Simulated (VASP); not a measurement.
## A VASP study of CdS (Greenockite) (PBE): structure first, properties next

Wanted: the relaxed cell of CdS (Greenockite) and its properties. The steps: first try, relaxing cell and atoms (PBE), second relaxation, density, ELF and potential (PBE), band structure (PBE), total and projected DOS (PBE), zone-centre phonons (PBE) and core-level energies (PBE). The start is a cell from a database of measured crystal structures.

Program: VASP 6.6.1. Level of theory: PBE; plane waves and PAW (Cd, S). Results are calculated unless marked as measured.

This is a report of a sequence of runs, with most program output left out.

## Step 1: Set-up

It takes space group P6_3mc (No. 186, hexagonal). Conventional cell: a = 4.137 Å, b = 4.137 Å, c = 6.714 Å, α = 90.00°, β = 90.00°, γ = 120.00°. Nearest to Cd lie 4 S at 2.52 to 2.53 Å. S has 4 Cd at 2.52 to 2.53 Å nearest. Farther neighbours and most contacts between anions are not listed.

Structure file:

```cif
data_structure
_symmetry_space_group_name_H-M 'P6_3mc'
_symmetry_Int_Tables_number 186
_cell_length_a 4.1370
_cell_length_b 4.1370
_cell_length_c 6.7144
_cell_angle_alpha 90.000
_cell_angle_beta 90.000
_cell_angle_gamma 120.000
_cell_volume 99.52
loop_
_atom_site_label
_atom_site_type_symbol
_atom_site_symmetry_multiplicity
_atom_site_Wyckoff_symbol
_atom_site_fract_x
_atom_site_fract_y
_atom_site_fract_z
_atom_site_occupancy
Cd1 Cd 2 b 0.66667 0.33333 0.00000 1
S1 S 2 b 0.66667 0.33333 0.37500 1
```

## Step 2: First try

This run is made with a changed input; what comes of it follows.

File INCAR:

```
SYSTEM = CdS
PREC = Accurate
ENCUT = 35
EDIFF = 1E-06
NELM = 86
ISMEAR = 0
SIGMA = 0.05
LREAL = .FALSE.
ALGO = Normal
GGA = PE
NBANDS = 24
LORBIT = 11
LWAVE = .FALSE.
LCHARG = .FALSE.
KPAR = 4
IBRION = 2
NSW = 30
ISIF = 3
EDIFFG = -0.01
```

File POSCAR:

```
CdS
1.0
    4.1370000000      0.0000000000      0.0000000000
   -2.0685000000      3.5827470955      0.0000000000
    0.0000000000      0.0000000000      6.7144000000
Cd S
2 2
Direct
    0.6666666667      0.3333333333      0.0000000000
    0.3333333333      0.6666666667      0.5000000000
    0.6666666667      0.3333333333      0.3750000000
    0.3333333333      0.6666666667      0.8750000000
```

File KPOINTS:

```
Automatic mesh
0
Gamma
6 6 4
0 0 0
```

The projector-augmented-wave data sets are Cd and S (PBE family, release 64).

On the command line:

```bash
> mpirun -np 4 vasp_std
```

The job ended after 5.2 s (4 MPI ranks of AMD EPYC 7R43, shared host).

The run ended with an error.

VASP's message: “Orbital orthonormalization failed in the inversion of matrix LAPACK: Routine ZPOTRF failed! kpoint: 1 spin: 1”. No number of this run is used.

The fault in the input: cutoff typed in rydberg (ENCUT = 35). ENCUT is in eV: 1 Ry is 13.6 eV.

## Step 3: Relaxing cell and atoms (PBE)

Properties are meant for the cell that this level of theory prefers, so cell and atoms are relaxed first (ISIF = 3) until forces and stress are small; EDIFFG sets the threshold.

Changes to INCAR since step 2:

```diff
@@ -2,5 +2,5 @@
 PREC = Accurate
-ENCUT = 35
+ENCUT = 400
 EDIFF = 1E-06
-NELM = 86
+NELM = 100
 ISMEAR = 0
@@ -16,3 +16,3 @@
 IBRION = 2
-NSW = 30
+NSW = 60
 ISIF = 3
```

POSCAR is that of step 2.

KPOINTS is that of step 2.

On the command line:

```bash
> mpirun -np 4 vasp_std
```

It took 47 s on 4 MPI ranks; peak memory 0.67 GiB; 3 min of CPU time.

The gap is read on the k-mesh alone, so it is an upper bound where the band edges lie off the mesh. The run keeps the 12 symmetry operations of its start, so it cannot find a distortion of lower symmetry.

Step by step:

| step | energy less that of the first step (eV) | largest force (eV/Å) | pressure (GPa) | volume (Å³) |
| --- | --- | --- | --- | --- |
| 1 | 0.0000 | 0.0725 | 2.63 | 99.52 |
| 2 | -0.0311 | 0.0004 | -0.84 | 105.53 |
| 3 | -0.0355 | 0.0147 | -0.01 | 103.89 |
| 4 | -0.0354 | 0.0157 | 0.00 | 103.80 |
| 5 | -0.0355 | 0.0075 | 0.05 | 103.79 |

| conventional cell, symmetrised | before | after | change |
| --- | --- | --- | --- |
| a (Å) | 4.137 | 4.190 | +1.3 % |
| b (Å) | 4.137 | 4.190 | +1.3 % |
| c (Å) | 6.714 | 6.827 | +1.7 % |
| volume (Å³/atom) | 24.88 | 25.95 | +4.3 % |

The relaxed structure:

```
Cd S
1.0
     4.18971    0.00000    0.00000
    -2.09485    3.62839    0.00000
     0.00000    0.00000    6.82721
Cd S
2 2
Direct
  0.66667 0.33333 0.99952
  0.33333 0.66667 0.49952
  0.66667 0.33333 0.37548
  0.33333 0.66667 0.87548
```

Numbers from this step:

```
electrons                       : 36
bands                           : 24
irreducible k points            : 21
symmetry operations             : 12
free energy (TOTEN)             : -12.28 eV
Fermi energy                    : 1.195 eV
pressure                        : 0.05291 GPa
metallic                        : no
valence top at k                : 0, 0, 0
conduction bottom at k          : 0, 0, 0
least direct gap at k           : 0, 0, 0
SCF cycles over all ionic steps : 38
gap on the k-mesh               : 1.115 eV
least direct gap on the k-mesh  : 1.115 eV
```

It ends with a largest force of 0.007 eV/Å and a pressure of 0.05 GPa. The volume lies +4.3 % from that of the database's start.

## Step 4: Second relaxation

The basis stayed that of the start cell while the cell moved. A rerun from the cell reached resets it; the error of the finite cutoff stays.

INCAR is that of step 3.

File POSCAR:

```
CdS
1.0
    4.1897081241      0.0000000000      0.0000000000
   -2.0948540621      3.6283936700      0.0000000000
    0.0000000000      0.0000000000      6.8272081904
Cd S
2 2
Direct
    0.6666666667      0.3333333333      0.9995203045
    0.3333333333      0.6666666667      0.4995203045
    0.6666666667      0.3333333333      0.3754796955
    0.3333333333      0.6666666667      0.8754796955
```

KPOINTS is that of step 3.

On the command line:

```bash
> mpirun -np 4 vasp_std
```

It took 23 s on 4 MPI ranks; peak memory 0.7 GiB; 86 s of CPU time.

Little changed from the start: no atom moved by 0.005 Å and no cell edge by 0.1 %.

This step gave:

- free energy (TOTEN): -12.29 eV
- Fermi energy: 1.18 eV
- pressure: -0.01289 GPa
- SCF cycles over all ionic steps: 20
- gap on the k-mesh: 1.111 eV
- least direct gap on the k-mesh: 1.111 eV

It ends with a largest force of 0.005 eV/Å and a pressure of -0.01 GPa.

## Step 5: Density, ELF and potential (PBE)

The relaxed cell gets a fresh self-consistent run, on a basis set for its own volume, to fix the density and to check the remaining stress.

Changes to INCAR since step 4:

```diff
@@ -13,7 +13,5 @@
 LWAVE = .FALSE.
-LCHARG = .FALSE.
-KPAR = 4
-IBRION = 2
-NSW = 60
-ISIF = 3
-EDIFFG = -0.01
+LCHARG = .TRUE.
+ISIF = 2
+LELF = .TRUE.
+LVHAR = .TRUE.
```

File POSCAR:

```
CdS
1.0
    4.1925876750      0.0000000000      0.0000000000
   -2.0962938375      3.6308874342      0.0000000000
    0.0000000000      0.0000000000      6.8310000015
Cd S
2 2
Direct
    0.6666666667      0.3333333333      0.9994667924
    0.3333333333      0.6666666667      0.4994667924
    0.6666666667      0.3333333333      0.3755332076
    0.3333333333      0.6666666667      0.8755332076
```

KPOINTS is that of step 4.

On the command line:

```bash
> mpirun -np 4 vasp_std
```

Wall time 19 s (4 MPI ranks); peak memory 0.4 GiB.

Numbers from this step:

* electronic steps: 14
* Fermi energy: 1.180 eV
* pressure: -0.02195 GPa

Valence electrons inside each PAW sphere by angular momentum. Sphere charges, by row:

| atom | s (e) | p (e) | d (e) | tot (e) |
| --- | --- | --- | --- | --- |
| Cd1 | 0.417 | 0.299 | 9.561 | 10.28 |
| Cd2 | 0.417 | 0.299 | 9.561 | 10.28 |
| S3 | 1.325 | 2.383 | 0 | 3.708 |
| S4 | 1.325 | 2.383 | 0 | 3.708 |

Valence density in the ac plane at fractional y = 0.333, with atoms of Cd and S within 0.2 Å of it. It is the smooth field of the valence electrons, not physical close to the nuclei.

Values in e/Å³, 22 rows by 14 columns, each cell a mean:
```
0.2 0.2 0.2 0.2 0.2 0.2 0.6 2.0 5.4 7.4 6.1 3.2 0.8 0.3
0.2 0.2 0.2 0.2 0.2 0.2 0.4 1.0 2.7 3.7 3.1 1.6 0.5 0.2
0.2 0.2 0.2 0.2 0.2 0.2 0.2 0.3 0.7 1.0 0.8 0.5 0.2 0.2
0.1 0.2 0.2 0.2 0.2 0.1 0.1 0.1 0.2 0.2 0.2 0.2 0.1 0.1
0.1 0.1 0.1 0.1 0.1 0.1 0.1 0.1 0.1 0.1 0.1 0.1 0.1 0.1
0.1 0.1 0.1 0.1 0.1 0.1 0.0 0.0 0.0 0.0 0.0 0.0 0.0 0.0
0.0 0.1 0.1 0.1 0.1 0.0 0.0 0.0 0.0 0.0 0.0 0.0 0.0 0.0
0.0 0.1 0.1 0.1 0.1 0.0 0.0 0.0 0.0 0.0 0.0 0.0 0.0 0.0
0.1 0.1 0.1 0.1 0.1 0.1 0.1 0.1 0.1 0.1 0.1 0.1 0.1 0.1
0.1 0.1 0.1 0.1 0.1 0.1 0.1 0.2 0.2 0.2 0.2 0.2 0.1 0.1
0.2 0.2 0.2 0.2 0.2 0.2 0.3 0.4 0.6 0.6 0.6 0.5 0.3 0.2
0.2 0.2 0.2 0.2 0.2 0.2 0.4 0.7 1.0 1.0 1.0 0.8 0.5 0.3
0.2 0.1 0.1 0.1 0.2 0.3 0.6 1.0 0.9 0.5 0.8 1.1 0.7 0.4
0.2 0.1 0.1 0.1 0.1 0.3 0.6 1.0 0.7 0.0 0.5 1.1 0.8 0.4
0.1 0.1 0.1 0.1 0.1 0.2 0.5 0.9 1.0 0.7 0.9 1.0 0.6 0.3
0.1 0.0 0.0 0.0 0.1 0.1 0.3 0.6 1.0 1.1 1.0 0.8 0.4 0.2
0.1 0.0 0.0 0.0 0.0 0.1 0.2 0.4 0.6 0.7 0.6 0.5 0.2 0.1
0.0 0.0 0.0 0.0 0.0 0.1 0.1 0.2 0.3 0.4 0.4 0.3 0.1 0.1
0.0 0.0 0.0 0.0 0.0 0.1 0.1 0.3 0.5 0.6 0.5 0.4 0.2 0.1
0.1 0.0 0.0 0.0 0.1 0.1 0.3 0.7 1.7 2.3 1.9 1.0 0.3 0.1
0.1 0.1 0.1 0.1 0.1 0.2 0.5 1.7 4.5 6.1 5.0 2.7 0.7 0.2
0.1 0.1 0.1 0.1 0.1 0.2 0.7 2.5 6.5 9.1 7.4 3.9 1.0 0.3
```
Columns run along a (4.2 Å), rows up along c (6.8 Å). Atoms in or near the plane, at fractional coordinates: Cd at (0.67, 0.00), S at (0.67, 0.38).

ELF in the ac plane at fractional y = 0.333, with atoms of Cd and S within 0.2 Å of it. It is the smooth field of the valence electrons, not physical close to the nuclei.

Values, 22 rows by 14 columns, each cell a mean:
```
0.31 0.50 0.60 0.56 0.36 0.19 0.22 0.19 0.03 0.01 0.02 0.12 0.24 0.17
0.42 0.61 0.68 0.66 0.47 0.25 0.18 0.24 0.16 0.11 0.14 0.22 0.21 0.19
0.49 0.65 0.69 0.68 0.54 0.33 0.17 0.20 0.27 0.28 0.28 0.23 0.16 0.24
0.49 0.61 0.65 0.63 0.53 0.34 0.17 0.15 0.19 0.21 0.19 0.16 0.16 0.25
0.40 0.51 0.56 0.54 0.43 0.29 0.14 0.10 0.12 0.13 0.12 0.10 0.12 0.22
0.23 0.32 0.37 0.35 0.26 0.16 0.07 0.04 0.04 0.04 0.04 0.04 0.06 0.12
0.11 0.16 0.18 0.17 0.13 0.08 0.04 0.02 0.02 0.02 0.02 0.02 0.03 0.06
0.08 0.11 0.13 0.12 0.09 0.06 0.05 0.05 0.07 0.08 0.07 0.06 0.05 0.05
0.12 0.14 0.16 0.15 0.12 0.10 0.14 0.22 0.31 0.35 0.33 0.26 0.16 0.11
0.15 0.16 0.18 0.17 0.15 0.17 0.32 0.51 0.63 0.66 0.64 0.58 0.37 0.21
0.17 0.16 0.18 0.17 0.16 0.27 0.58 0.76 0.80 0.80 0.81 0.79 0.64 0.38
0.22 0.15 0.16 0.15 0.19 0.40 0.75 0.85 0.82 0.78 0.81 0.85 0.79 0.55
0.31 0.16 0.14 0.14 0.25 0.55 0.83 0.85 0.69 0.49 0.62 0.82 0.85 0.70
0.37 0.17 0.12 0.13 0.30 0.61 0.84 0.83 0.57 0.29 0.48 0.77 0.85 0.74
0.37 0.15 0.08 0.10 0.30 0.60 0.81 0.83 0.71 0.58 0.67 0.80 0.82 0.72
0.30 0.11 0.04 0.07 0.24 0.50 0.74 0.83 0.85 0.85 0.85 0.85 0.77 0.62
0.18 0.06 0.02 0.03 0.14 0.33 0.59 0.72 0.81 0.84 0.82 0.77 0.63 0.44
0.08 0.03 0.01 0.02 0.06 0.14 0.26 0.34 0.39 0.39 0.39 0.36 0.29 0.19
0.07 0.04 0.02 0.03 0.06 0.10 0.16 0.18 0.20 0.21 0.20 0.19 0.16 0.13
0.10 0.08 0.08 0.08 0.09 0.13 0.19 0.25 0.21 0.17 0.20 0.25 0.21 0.15
0.15 0.17 0.22 0.20 0.15 0.15 0.24 0.23 0.06 0.02 0.05 0.16 0.26 0.18
0.20 0.31 0.41 0.36 0.23 0.17 0.25 0.17 0.01 0.00 0.01 0.09 0.26 0.18
```
Columns run along a (4.2 Å), rows up along c (6.8 Å). Atoms in or near the plane, at fractional coordinates: Cd at (0.67, 0.00), S at (0.67, 0.38).

Electrostatic potential energy in the ac plane at fractional y = 0.333, with atoms of Cd and S within 0.2 Å of it. With pseudopotentials it is smooth inside the atoms' cores, unlike the true potential.

Values in eV, 22 rows by 14 columns, each cell a mean:
```
  2   3   3   3   2   0  -8 -11 -13 -14 -13 -12  -9  -3
  2   2   2   2   2   1  -5 -10 -12 -12 -12 -11  -6  -1
  3   2   2   2   3   2   0  -5  -8  -9  -9  -6  -1   1
  3   3   3   3   3   3   2   1  -2  -3  -2   0   2   3
  4   4   3   4   4   4   4   3   2   2   2   3   4   4
  4   4   4   4   4   4   4   4   4   4   4   4   4   4
  4   4   4   4   4   4   5   5   5   5   5   5   5   4
  4   3   3   3   3   4   4   5   5   5   5   5   4   4
  3   2   1   1   2   3   4   4   4   4   4   4   4   4
  2   0   0   0   1   3   3   3   2   2   2   3   3   3
  1   0  -1  -1   1   2   2   0  -6 -10  -7  -2   1   2
  1   0  -1   0   1   2  -1 -10 -36 -49 -40 -19  -2   1
  2   1   1   1   2   1  -5 -32 -64 -64 -64 -49  -8   0
  3   3   2   3   3   1  -7 -40 -64 -64 -64 -56 -12   0
  4   4   4   4   4   2  -4 -28 -61 -64 -63 -45  -7   1
  4   4   4   4   4   4   0  -7 -30 -41 -34 -15  -1   3
  4   5   5   5   5   4   3   0  -4  -7  -5  -2   2   4
  4   5   5   5   4   4   3   1  -1  -2  -1   1   2   4
  4   4   5   5   4   3   1  -2  -6  -7  -6  -4   0   2
  3   4   4   4   3   2  -3  -8 -11 -11 -11 -10  -4   0
  2   4   4   4   3   0  -7 -11 -13 -13 -13 -12  -8  -2
  2   3   4   4   2  -1  -8 -12 -14 -14 -14 -13  -9  -3
```
Columns run along a (4.2 Å; values clipped at the 3rd and 97th percentile), rows up along c (6.8 Å). Atoms in or near the plane, at fractional coordinates: Cd at (0.67, 0.00), S at (0.67, 0.38).

In this run the pressure is -0.02 GPa, small enough to go on.

## Step 6: Band structure (PBE)

Levels along the symmetry lines show where the bands peak and cross; KPOINTS_OPT computes them in the converged potential.

File INCAR:

```
SYSTEM = CdS
PREC = Accurate
ENCUT = 400
EDIFF = 1E-06
NELM = 100
ISMEAR = 0
SIGMA = 0.05
LREAL = .FALSE.
ALGO = Normal
GGA = PE
NBANDS = 32
LORBIT = 11
LWAVE = .FALSE.
LCHARG = .FALSE.
KPAR = 4
```

POSCAR is that of step 5.

KPOINTS is that of step 5.

File KPOINTS_OPT:

```
Line mode
16
Line-mode
Reciprocal
  0.00000000   0.00000000   0.00000000 GAMMA
  0.50000000   0.00000000   0.00000000 M

  0.50000000   0.00000000   0.00000000 M
  0.33333333   0.33333333   0.00000000 K

  0.33333333   0.33333333   0.00000000 K
  0.00000000   0.00000000   0.00000000 GAMMA

  0.00000000   0.00000000   0.00000000 GAMMA
  0.00000000   0.00000000   0.50000000 A

  0.00000000   0.00000000   0.50000000 A
  0.50000000   0.00000000   0.50000000 L

  0.50000000   0.00000000   0.50000000 L
  0.33333333   0.33333333   0.50000000 H

  0.33333333   0.33333333   0.50000000 H
  0.00000000   0.00000000   0.50000000 A

  0.50000000   0.00000000   0.50000000 L
  0.50000000   0.00000000   0.00000000 M

  0.33333333   0.33333333   0.00000000 K
  0.33333333   0.33333333   0.50000000 H
```

On the command line:

```bash
> mpirun -np 4 vasp_std
```

The job ended after 80 s (4 MPI ranks; peak memory 0.77 GiB; 5.3 min of CPU time).

Spin-orbit coupling is off here; it would split degenerate levels.

Numbers from this step:

| Property | Result |
| --- | --- |
| bands | 32 |
| Fermi energy | 1.168 eV |
| pressure | -0.01957 GPa |
| least gap on mesh and path | 1.111 eV |
| least direct gap on mesh and path | 1.111 eV |

Electronic bands along the path, in eV, zero at the valence-band top; v1 is the highest filled band, c1 the lowest empty one:

| point | v4 | v3 | v2 | v1 | c1 | c2 | c3 | c4 |
| --- | --- | --- | --- | --- | --- | --- | --- | --- |
| Γ | -0.70 | -0.04 | 0.00 | 0.00 | 1.11 | 2.74 | 6.48 | 6.48 |
| 0.53 of the way | -2.00 | -1.31 | -0.51 | -0.39 | 2.98 | 3.98 | 5.46 | 6.31 |
| M | -2.46 | -1.73 | -1.20 | -0.69 | 3.62 | 3.88 | 5.11 | 6.25 |
| 0.53 of the way | -2.52 | -2.02 | -1.35 | -1.17 | 4.26 | 4.70 | 4.96 | 6.36 |
| K | -2.87 | -1.72 | -1.72 | -1.52 | 4.73 | 4.94 | 4.94 | 7.10 |
| 0.53 of the way | -2.15 | -1.43 | -0.55 | -0.50 | 3.12 | 4.32 | 5.57 | 5.95 |
| Γ | -0.70 | -0.04 | 0.00 | 0.00 | 1.11 | 2.74 | 6.48 | 6.48 |
| 0.47 of the way | -0.61 | -0.61 | -0.10 | -0.10 | 1.92 | 2.80 | 6.33 | 6.54 |
| A | -0.36 | -0.36 | -0.36 | -0.36 | 2.76 | 2.76 | 6.13 | 6.13 |
| 0.47 of the way | -1.21 | -1.21 | -0.78 | -0.78 | 3.71 | 3.71 | 5.39 | 5.39 |
| L | -1.24 | -1.24 | -1.24 | -1.24 | 3.45 | 3.45 | 5.35 | 5.35 |
| 0.53 of the way | -1.87 | -1.87 | -1.08 | -1.08 | 3.99 | 3.99 | 5.72 | 5.72 |
| H | -2.25 | -2.25 | -1.04 | -1.04 | 4.30 | 4.30 | 6.10 | 6.10 |
| 0.47 of the way | -1.31 | -1.31 | -1.14 | -1.14 | 4.07 | 4.07 | 5.44 | 5.44 |
| A | -0.36 | -0.36 | -0.36 | -0.36 | 2.76 | 2.76 | 6.13 | 6.13 |
| jump to L | -1.24 | -1.24 | -1.24 | -1.24 | 3.45 | 3.45 | 5.35 | 5.35 |
| 0.47 of the way | -1.95 | -1.57 | -1.02 | -0.88 | 3.26 | 3.88 | 5.50 | 5.54 |
| M | -2.46 | -1.73 | -1.20 | -0.69 | 3.62 | 3.88 | 5.11 | 6.25 |
| jump to K | -2.87 | -1.72 | -1.72 | -1.52 | 4.73 | 4.94 | 4.94 | 7.10 |
| 0.53 of the way | -2.67 | -1.78 | -1.33 | -1.33 | 4.62 | 4.62 | 5.20 | 6.65 |
| H | -2.25 | -2.25 | -1.04 | -1.04 | 4.30 | 4.30 | 6.10 | 6.10 |

Of the projections kept (Cd, S), the largest for each band there; the rest of the weight can lie on other orbitals:

| point | v4 | v3 | v2 | v1 | c1 | c2 | c3 | c4 |
| --- | --- | --- | --- | --- | --- | --- | --- | --- |
| Γ | S 0.79 | S 0.81 | S 0.80 | S 0.80 | Cd 0.57 | Cd 0.71 | Cd 1.00 | Cd 1.00 |
| M | S 0.73 | S 0.80 | S 0.75 | S 0.79 | Cd 0.56 | Cd 0.78 | Cd 0.55 | S 0.61 |
| K | S 0.77 | S 0.75 | S 0.75 | S 0.75 | Cd 0.84 | S 0.52 | S 0.52 | S 0.74 |
| Γ | S 0.79 | S 0.81 | S 0.80 | S 0.80 | Cd 0.57 | Cd 0.71 | Cd 1.00 | Cd 1.00 |
| A | S 0.79 | S 0.79 | S 0.79 | S 0.79 | Cd 0.53 | Cd 0.53 | Cd 0.52 | Cd 0.52 |
| L | S 0.79 | S 0.79 | S 0.77 | S 0.77 | Cd 0.70 | Cd 0.70 | Cd 0.71 | Cd 0.71 |

The path finds the gap of the mesh within 0.02 eV, so the mesh comes close to both band edges.

## Step 7: Total and projected DOS (PBE)

A density of states needs more k-points than a total energy; ISMEAR = -5 takes tetrahedra, and LORBIT projects the states on the PAW spheres. The mesh is finer than in the run before.

Changes to INCAR since step 6:

```diff
@@ -5,3 +5,3 @@
 NELM = 100
-ISMEAR = 0
+ISMEAR = -5
 SIGMA = 0.05
@@ -15 +15,2 @@
 KPAR = 4
+NEDOS = 2001
```

POSCAR is that of step 6.

File KPOINTS:

```
Automatic mesh
0
Gamma
9 9 5
0 0 0
```

On the command line:

```bash
> mpirun -np 4 vasp_std
```

It took 34 s on 4 MPI ranks; peak memory 0.75 GiB.

Numbers from this step:

* irreducible k points: 36
* Fermi energy: 0.9282 eV
* pressure: -0.02330 GPa
* gap on the k-mesh: 1.112 eV
* least direct gap on the k-mesh: 1.112 eV

The density of states has structure finer than the step of the table below, so its rows give means over 1 eV, whole bins alone (the curve runs from -12.0 to 6.97 eV). Peaks (eV: height): total -11.7: 17.1, -7.4: 47.0, -7.1: 54.3, -1.0: 7.70; S p -7.4: 1.17, -3.8: 1.90, -1.8: 1.71, -1.0: 3.46; Cd s -11.8: 0.188, -3.8: 1.40, 4.0: 0.804, 5.6: 0.400; Cd d -7.4: 42.0, -7.1: 51.3; Cd p -11.6: 0.248, -1.0: 0.423, 5.4: 0.536, 6.8: 1.05.

States under -12.0 eV and over 7.0 eV are left out. Density of states against energy, zero at the valence-band top; means over each step; values in states/eV/cell:

| energy (eV) | total | S p | Cd s | Cd d | Cd p | S s |
| --- | --- | --- | --- | --- | --- | --- |
| -9 | 0 | 0 | 0 | 0 | 0 | 0 |
| -8 | 1.05 | 0.0309 | 4.9e-4 | 0.933 | 8.3e-4 | 1.7e-4 |
| -7 | 18.9 | 0.222 | 0.0343 | 17.2 | 0.0148 | 0.151 |
| -6 | 0 | 0 | 0 | 0 | 0 | 0 |
| -5 | 0 | 0 | 0 | 0 | 0 | 0 |
| -4 | 1.97 | 0.535 | 0.381 | 0.0672 | 0.0256 | 0.0165 |
| -3 | 1.61 | 0.447 | 0.235 | 0.103 | 0.0377 | 0.0449 |
| -2 | 3.01 | 1.11 | 0.0863 | 0.162 | 0.187 | 0.0271 |
| -1 | 4.75 | 2.10 | 0.0290 | 0.331 | 0.261 | 0.0108 |
| 0 | 0.639 | 0.314 | 5.2e-4 | 0.0595 | 0.0223 | 2.6e-4 |
| 1 | 0.00244 | 2.7e-4 | 5.6e-4 | 0 | 0 | 4.0e-4 |
| 2 | 0.112 | 0.0182 | 0.0230 | 9.8e-4 | 0.00188 | 0.0158 |
| 3 | 0.984 | 0.141 | 0.203 | 0.00798 | 0.0386 | 0.0935 |
| 4 | 2.54 | 0.358 | 0.564 | 0.0381 | 0.109 | 0.130 |
| 5 | 1.70 | 0.237 | 0.166 | 0.0547 | 0.127 | 0.0205 |
| 6 | 2.61 | 0.323 | 0.164 | 0.0759 | 0.281 | 0.0311 |

The gap on this mesh is 1.11 eV. In the top eV of the valence band the largest shares in the PAW spheres are S p 47 % and Cd d 8 %; in the lowest eV of the conduction band, Cd s 21 %, S s 15 % and S p 14 %. The rest lies in smaller channels or between the spheres.

[end of part 1 of 2]

[Lines on the potential files, build, host, timing and source positions are cut from VASP's logs without a mark.]

[Logs are printed without paths, hosts, clocks, repeated set-up lines and the standing remarks that a program may print on its own settings, such as how far it seeks lower states.]

[Hosts, paths, dates, database ids (printed as entryN), source tags and the programs' standing remarks are cut or masked in the printed files.]

[A measured line is paired with the nearest computed mode of its activity, which favours agreement.]

[In band tables of VASP the shares of atoms and orbitals are scaled to a sum of 1 inside the atoms' spheres.]
